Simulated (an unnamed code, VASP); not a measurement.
# Mg3Fe: VASP beside the unnamed code

Contents of INCAR:

```
PREC = Accurate ; ENCUT = 520
EDIFF = 1E-7 ; ISMEAR = -1
SIGMA = 0.05 ; LREAL = False
LASPH = True ; NELM = 120
ALGO = Normal ; ISIF = 2
LWAVE = False ; LCHARG = True
ISPIN = 2 ; MAGMOM = 3 -1.5 0 0 0 0 0 0
LORBIT = 11 ; LMAXMIX = 4
METAGGA = R2SCAN ; LMIXTAU = True
LELF = True ; LVHAR = True
```

Contents of KPOINTS:

```
Automatic mesh
0
Gamma
  7 5 2
```

File POSCAR:

```
Mg3Fe
1.0
    2.9333910000      0.0000000000      0.0000000000
    0.0000000000      4.6695680000      0.0000000000
    0.0000000000      0.0000000000     10.2976440000
Fe Mg
2 6
Direct
    0.0000000000      0.0000000000      0.0794065000
    0.0000000000      0.0000000000      0.5794065000
    0.0000000000      0.5000000000      0.4289205000
    0.0000000000      0.5000000000      0.9289205000
    0.5000000000      0.5000000000      0.1600870000
    0.5000000000      0.5000000000      0.6600870000
    0.5000000000      0.0000000000      0.3315865000
    0.5000000000      0.0000000000      0.8315865000
```

input.yaml

```yaml
crystal:
  lattice:
    - [2.933391, 0.0, 0.0]
    - [0.0, 4.669568, 0.0]
    - [0.0, 0.0, 10.297644]
  atoms:
    - { symbol: Fe, position: [0.0, 0.0, 0.0794065], spin: 3.0 }
    - { symbol: Fe, position: [0.0, 0.0, 0.5794065], spin: -1.5 }
    - { symbol: Mg, position: [0.0, 0.5, 0.4289205] }
    - { symbol: Mg, position: [0.0, 0.5, 0.9289205] }
    - { symbol: Mg, position: [0.5, 0.5, 0.160087] }
    - { symbol: Mg, position: [0.5, 0.5, 0.660087] }
    - { symbol: Mg, position: [0.5, 0.0, 0.3315865] }
    - { symbol: Mg, position: [0.5, 0.0, 0.8315865] }
hamiltonian:
  xc: r2scan
  pseudopotentials: { kind: paw }
magnetization:
  spin_polarized: true
kpoints:
  mp_grid: { grid: [7, 5, 2] }
scf:
  occupations: { method: fermi_dirac, width: 0.05 }
output:
  forces: true
  stress: true
  eigenvalues: true
  write_density: true
  write_potential: true
  elf: true
  volumetric_format: npy
```

The cell comes from a database or a generator and needn't be the stable form of this composition.

Alike in both runs: task single point; functional r2SCAN; k mesh 7 × 5 × 2; occupations fermi-dirac, width 0.05 eV; collinear spin, ferrimagnetic start.

|  | VASP | unnamed code |
| --- | --- | --- |
| version | VASP 6.6.1 | unnamed code |
| potentials or method | VASP PAW PBE potentials, release 64 (Fe, Mg) | unnamed-code PAW |
| plane-wave cutoff (eV) | 520 | 500 |
| valence electrons in the cell | 28 | 92 |

```tsv
	VASP	unnamed code	unnamed code less VASP
gap on the k mesh at the Fermi level (eV)	none	none	-
pressure (GPa)	3.8	4.0	+0.28
largest component of the traceless stress (GPa)	1.68	1.76	+0.084
rms of the force components (eV/Å)	0.113	0.113	0.0000
net moment per atom (μB)	0.00	0.00	0.000
size of the moment on the site where the two differ most (μB)	2.82	2.86	+0.036
```

Site moments also hang on the region over which each program counts them. Atom by atom the forces differ by 0.000 eV/Å (rms over components). A gap of «none» marks a metal or a gap that the smearing closes. The two sets of potentials don't hold the same shells in valence.

Caveats: the PAW data sets were made with another functional, which shifts forces and pressure a little (VASP); the magnetic or orbital state may not be the lowest (unnamed code); the PAW data sets come from PBE, with cores solved anew for the run's functional, which leaves a small shift of forces and pressure (unnamed code).

Cost of the runs:

- unnamed code: 237 s of wall time on 4 threads of an Intel Xeon at 2.5 GHz (Skylake/Cascade Lake), started by `dft run input.yaml --threads 4 --pin off --max-ram 11264MiB --backend cpu --events-out ev --progress --plain --runs-dir out`.

Each time is that of a single run on a host shared with other jobs, which can slow it. A time includes anything else that the run computed. The unnamed code was a development build. These times show the scale of the cost.
